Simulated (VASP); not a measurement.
# GdRh (Pm-3m) in VASP: single point with PBEsol

Aim: the single point of GdRh with PBEsol.

Everything below comes from runs of VASP 6.6.1. Logs are shortened: lines on timing, memory, paths and dates and some standing lists are left out, and cuts for length are marked.

**1. The cell of the first run**

It takes space group Pm-3m (No. 221, cubic). Conventional cell: a = 3.435 Å, b = 3.435 Å, c = 3.435 Å, α = 90.00°, β = 90.00°, γ = 90.00°. Within 3.9 Å of Gd (site symmetry m-3m) lie 8 Rh at 2.97 Å and 6 Gd at 3.44 Å. Within 3.9 Å of Rh (site symmetry m-3m) lie 8 Gd at 2.97 Å and 6 Rh at 3.43 to 3.44 Å.

**2. Single point, PBEsol, collinear spin, ferromagnetic start**

Contents of INCAR:

```
PREC = Accurate
ENCUT = 520
EDIFF = 1E-7
ISMEAR = 0
SIGMA = 0.05
LREAL = F
LASPH = T
NELM = 150
ALGO = Normal
ISIF = 2
LWAVE = F
LCHARG = T
ISPIN = 2
MAGMOM = 4.9 0
LORBIT = 11
LMAXMIX = 6
GGA = PS
LELF = T
LVHAR = T
NBANDS = 28
```

Contents of KPOINTS:

```
regular mesh
0
Gamma
  7 7 7
```

Contents of POSCAR:

```
GdRh
1.0
    3.4350000000      0.0000000000      0.0000000000
    0.0000000000      3.4350000000      0.0000000000
    0.0000000000      0.0000000000      3.4350000000
Gd Rh
1 1
Direct
    0.0000000000      0.0000000000      0.0000000000
    0.5000000000      0.5000000000      0.5000000000
```

Potentials or basis: VASP PAW PBE potentials, release 64 (Gd, Rh_pv).

Command:

```console
> cat potpaw_PBE.64/Gd/POTCAR potpaw_PBE.64/Rh_pv/POTCAR > POTCAR
> mpirun -np 1 vasp_std > vasp.out
```

OUTCAR:

```text
PREC = Accurate
   ENCUT = 520
   EDIFF = 1E-7
   ISMEAR = 0
   LREAL = F
   LASPH = T
   NELM = 150
   ISIF = 2
   ISPIN = 2
   LORBIT = 11
   GGA = PS

 ion  position               nearest neighbor table
   1  0.000  0.000  0.000-   2 2.97   2 2.97   2 2.97   2 2.97   2 2.97   2 2.97   2 2.97   2 2.97

   2  0.500  0.500  0.500-   1 2.97   1 2.97   1 2.97   1 2.97   1 2.97   1 2.97   1 2.97   1 2.97

  LATTYP: Found a simple cubic cell.
 ALAT       =     3.4350000000

  Lattice vectors:

 A1 = (   3.4350000000,   0.0000000000,   0.0000000000)
 A2 = (   0.0000000000,   3.4350000000,   0.0000000000)
 A3 = (   0.0000000000,   0.0000000000,   3.4350000000)

Analysis of symmetry for initial positions (statically):
=====================================================================
 Subroutine PRICEL returns:
 Original cell was already a primitive cell.

 Routine SETGRP: Setting up the symmetry group for a
 simple cubic supercell.

 Subroutine GETGRP returns: Found 48 space group operations
 (whereof 48 operations were pure point group operations)
 out of a pool of 48 trial point group operations.

The static configuration has the point symmetry O_h .

Analysis of symmetry for dynamics (positions and initial velocities):
=====================================================================
 Subroutine PRICEL returns:
 Original cell was already a primitive cell.

 Routine SETGRP: Setting up the symmetry group for a
 simple cubic supercell.

 Subroutine GETGRP returns: Found 48 space group operations
 (whereof 48 operations were pure point group operations)
 out of a pool of 48 trial point group operations.

The dynamic configuration has the point symmetry O_h .

Analysis of structural, dynamic, and magnetic symmetry:
=====================================================================
 Subroutine PRICEL returns:
 Original cell was already a primitive cell.

 Routine SETGRP: Setting up the symmetry group for a
 simple cubic supercell.

 Subroutine GETGRP returns: Found 48 space group operations
 (whereof 48 operations were pure point group operations)
 out of a pool of 48 trial point group operations.

The overall configuration has the point symmetry O_h .

 Subroutine INISYM returns: Found 48 space group operations
 (whereof 48 operations are pure point group operations),
 and found     1 'primitive' translations

----------------------------------------------------------------------------------------

                                     Primitive cell

  volume of cell :      40.5303

  direct lattice vectors                    reciprocal lattice vectors
     3.435000000  0.000000000  0.000000000     0.291120815  0.000000000  0.000000000
     0.000000000  3.435000000  0.000000000     0.000000000  0.291120815  0.000000000
     0.000000000  0.000000000  3.435000000     0.000000000  0.000000000  0.291120815

  length of vectors
     3.435000000  3.435000000  3.435000000     0.291120815  0.291120815  0.291120815

  position of ions in fractional coordinates (direct lattice)
     0.000000000  0.000000000  0.000000000
     0.500000000  0.500000000  0.500000000

  ion indices of the primitive-cell ions
   primitive index   ion index
                 1           1
                 2           2

----------------------------------------------------------------------------------------

 KPOINTS: regular mesh

Automatic generation of k-mesh.
 Grid dimensions read from file:
 generate k-points for:    7    7    7

 Generating k-lattice:

  Cartesian coordinates                     Fractional coordinates (reciprocal lattice)
     0.041588688  0.000000000  0.000000000     0.142857143  0.000000000  0.000000000
     0.000000000  0.041588688  0.000000000     0.000000000  0.142857143  0.000000000
     0.000000000  0.000000000  0.041588688     0.000000000  0.000000000  0.142857143

  Length of vectors
     0.041588688  0.041588688  0.041588688

  Shift w.r.t. Gamma in fractional coordinates (k-lattice)
     0.000000000  0.000000000  0.000000000

 Subroutine IBZKPT returns following result:
 ===========================================

 Found     20 irreducible k-points:

 Following reciprocal coordinates:
            Coordinates               Weight
  0.000000  0.000000  0.000000      1.000000
  0.142857  0.000000  0.000000      6.000000
  0.285714  0.000000  0.000000      6.000000
  0.428571  0.000000  0.000000      6.000000
  0.142857  0.142857  0.000000     12.000000
  0.285714  0.142857  0.000000     24.000000
[... 12 lines left out ...]
  0.428571  0.428571  0.285714     24.000000
  0.428571  0.428571  0.428571      8.000000
   k-points           NKPTS =     20   k-points in BZ     NKDIM =     20   number of bands    NBANDS=     28
   number of dos      NEDOS =    301   number of ions     NIONS =      2
   total plane-waves  NPLWV =  21952
   dimension x,y,z NGX =    28 NGY =   28 NGZ =   28
   dimension x,y,z NGXF=    56 NGYF=   56 NGZF=   56
   ions per type =               1   1
   NGX,Y,Z   is equivalent  to a cutoff of  13.55, 13.55, 13.55 a.u.
   NGXF,Y,Z  is equivalent  to a cutoff of  27.10, 27.10, 27.10 a.u.
 SYSTEM =  unknown system
   PREC   = accura    normal or accurate (medium, high low for compatibility)
   ISTART =      0    job   : 0-new  1-cont  2-samecut
   ICHARG =      2    charge: 1-file 2-atom 10-const
   ISPIN  =      2    spin polarized calculation?
   LNONCOLLINEAR =      F non collinear calculations
   LSORBIT =      F    spin-orbit coupling
   LASPH  =      T    aspherical Exc in radial PAW
   ENCUT  =  520.0 eV  38.22 Ry    6.18 a.u.   6.39  6.39  6.39*2*pi/ulx,y,z
   NELM   =    150;   NELMIN=  2; NELMDL= -5     # of ELM steps
   EDIFF  = 0.1E-06   stopping-criterion for ELM
   LREAL  =      F    real-space projection
   EDIFFG = 0.1E-05   stopping-criterion for IOM
   NSW    =      0    number of steps for IOM
   IBRION =     -1    ionic relax: 0-MD 1-quasi-New 2-CG
   NFREE  =      0    steps in history (QN), initial steepest desc. (CG)
   ISIF   =      2    stress and relaxation
   ISYM   =      2    0-nonsym 1-usesym 2-fastsym
   POTIM  = 0.5000    time-step for ionic-motion
   TEBEG  =    0.0;   TEEND  =   0.0 temperature during run
   PSTRESS=    0.0 pullay stress
   NELECT =      33.0000    total number of electrons
   NUPDOWN=      -1.0000    fix difference up-down
   EMIN   =  10.00;   EMAX   =-10.00  energy-range for DOS
   EFERMI =   0.00;   METHOD = LEGACY
   ISMEAR =     0;   SIGMA  =   0.05  broadening in eV -4-tet -1-fermi 0-gaus
   EFERMI_NEDOS =   21; number of points for ismear=-14 and -15
   IALGO  =     38    algorithm
   IMIX   =      4    mixing-type and parameters
     AMIX     =   0.40;   BMIX     =  1.00
     AMIX_MAG =   1.60;   BMIX_MAG =  1.00
  volume/ion in A,a.u.               =      20.27       136.76
  Fermi-wavevector in a.u.,A,eV,Ry     =   1.528690  2.888805 31.795358  2.336893
  Thomas-Fermi vector in A             =   2.636414
   LORBIT       =     11    0 simple, 1 ext, 2 COOP (PROOUT), +10 PAW based schemes
   GGA     = PS    functional components
   LHFCALC =     F    Hartree Fock is set to
   AEXX    =    0.0000 exact exchange contribution
   IVDW    =     0    specifies the selected vdW correction
   LEPSILON=     F    determine dielectric tensor
   LRPA    =     F    only Hartree local field effects (RPA)
 spin polarized calculation
 Gauss-broadening in eV      SIGMA  =   0.05
  energy-cutoff  :      520.00
  volume of cell :       40.53
 maximum number of plane-waves:      1104
 NGX is ok and might be reduce to    28
   NGX = 13   NGY = 13   NGZ = 13

 number of electron      33.0000006 magnetization       7.0635864

 Free energy of the ion-electron system (eV)
  ---------------------------------------------------
  ext. energy  EPLUGINS =         0.00000000
  ---------------------------------------------------
  free energy    TOTEN  =       -21.68901584 eV

  energy without entropy =      -21.68777714  energy(sigma->0) =      -21.68839649

 E-fermi :   6.2058     XC(G=0): -12.1947

 val. band max:        6.1960120067   @ k =   0.4286   0.4286   0.0000
 cond. band min:       6.2344125987   @ k =   0.4286   0.4286   0.0000
 fundamental gap:      0.0384005920
 Fermi energy:         6.2058298688

 spin component 1

 k-point     1 :       0.0000    0.0000    0.0000
  band No.  band energies     occupation
      1     -39.5328      1.00000
      2     -39.5328      1.00000
      3     -39.5328      1.00000
      4     -38.3588      1.00000
      5     -15.5173      1.00000
      6     -15.5173      1.00000
[... 20 lines left out ...]
     27      14.5716      0.00000
     28      14.5716      0.00000
[... 559 lines left out ...]
 k-point    20 :       0.4286    0.4286    0.4286
  band No.  band energies     occupation
      1     -39.5541      1.00000
      2     -39.5538      1.00000
      3     -39.5538      1.00000
      4     -38.2459      1.00000
      5     -15.9864      1.00000
      6     -15.9864      1.00000
[... 20 lines left out ...]
     27      16.5626      0.00000
     28      16.5626      0.00000
 Fermi energy:         6.2058298688

 spin component 2

 k-point     1 :       0.0000    0.0000    0.0000
  band No.  band energies     occupation
      1     -39.5624      1.00000
      2     -39.5624      1.00000
      3     -39.5624      1.00000
      4     -35.2638      1.00000
      5     -13.2803      1.00000
      6     -13.2803      1.00000
[... 20 lines left out ...]
     27      15.1420      0.00000
     28      15.1420      0.00000
[... 559 lines left out ...]
 k-point    20 :       0.4286    0.4286    0.4286
  band No.  band energies     occupation
      1     -39.5835      1.00000
      2     -39.5833      1.00000
      3     -39.5833      1.00000
      4     -35.1209      1.00000
      5     -13.8531      1.00000
      6     -13.8531      1.00000
[... 20 lines left out ...]
     27      17.5000      0.00000
     28      17.5000      0.00000

------------------------ aborting loop because EDIFF is reached ----------------------------------------

  FORCE on cell =-STRESS in cart. coord.  units (eV):
  Direction    XX          YY          ZZ          XY          YZ          ZX
  --------------------------------------------------------------------------------------
  -------------------------------------------------------------------------------------
  Total       -0.7165037     -0.7165037     -0.7165037     -0.0000000      0.0000000     -0.0000000
  in kB      -28.3236225    -28.3236225    -28.3236225     -0.0000000      0.0000000     -0.0000000
  external PRESSURE =     -28.3236225 kB  Pullay stress =       0.0000000 kB

 VOLUME and BASIS-vectors are now :
 -----------------------------------------------------------------------------
  energy-cutoff  :      520.00
  volume of cell :       40.53
      direct lattice vectors                 reciprocal lattice vectors
     3.435000000  0.000000000  0.000000000     0.291120815  0.000000000  0.000000000
     0.000000000  3.435000000  0.000000000     0.000000000  0.291120815  0.000000000
     0.000000000  0.000000000  3.435000000     0.000000000  0.000000000  0.291120815

 POSITION                                       TOTAL-FORCE (eV/Angst)
 -----------------------------------------------------------------------------------
      0.00000      0.00000      0.00000         0.000000      0.000000      0.000000
      1.71750      1.71750      1.71750         0.000000      0.000000      0.000000
 -----------------------------------------------------------------------------------
    total drift:                                0.000000      0.000000      0.000000

  FREE ENERGIE OF THE ION-ELECTRON SYSTEM (eV)
  ---------------------------------------------------
  free  energy   TOTEN  =       -21.6890158408 eV

  energy  without entropy=      -21.6877771364  energy(sigma->0) =      -21.68839649

 total charge

# of ion       s       p       d       f       tot
--------------------------------------------------
    1        2.068   5.592   0.570   7.011  15.241
    2        0.426   6.127   7.279   0.000  13.832
--------------------------------------------------
tot          2.493  11.719   7.849   7.011  29.073

 magnetization (x)

# of ion       s       p       d       f       tot
--------------------------------------------------
    1        0.005  -0.062   0.081   6.789   6.813
    2       -0.009   0.013  -0.042   0.000  -0.038
--------------------------------------------------
tot         -0.004  -0.048   0.039   6.789   6.776
```

It took 1.7 min on 1 thread of AMD EPYC 7R13 (Zen 3), shared host; peak memory 0.18 GiB.

Results:

| Item | Value |
| --- | --- |
| Free energy | -21.6890 eV |
| Pressure | -2.8 GPa |
| Net moment | 7.06 μB per cell |
| Site moments | Gd +6.81; Rh -0.04 μB |
| Valence electrons inside the program's atomic spheres | Gd 15.24; Rh 13.83 |

Levels at points of the mesh, in eV from the Fermi level:
Spin up:
| k point | band 16 | band 17 | band 18 | band 19 | band 20 | band 21 | band 22 | band 23 | band 24 | band 25 |
| --- | --- | --- | --- | --- | --- | --- | --- | --- | --- | --- |
| (0.00, 0.00, 0.00) | -3.88 | -3.88 | -1.59 | -1.59 | -1.59 | 2.07 | 2.07 | 6.15 | 6.15 | 6.15 |
Spin down:
| k point | band 10 | band 11 | band 12 | band 13 | band 14 | band 15 | band 16 | band 17 |
| --- | --- | --- | --- | --- | --- | --- | --- | --- |
| (0.00, 0.00, 0.00) | -3.73 | -1.55 | -1.55 | -1.55 | 1.10 | 1.10 | 1.10 | 1.14 |

Caveat: the PAW data sets were made with another functional, which shifts forces and pressure a little; spin-orbit coupling is left out, which moves the levels of the heavy elements; without U or exact exchange the f levels are misplaced, which can shift volumes. The state reached can hang on the start; a lower one may exist.
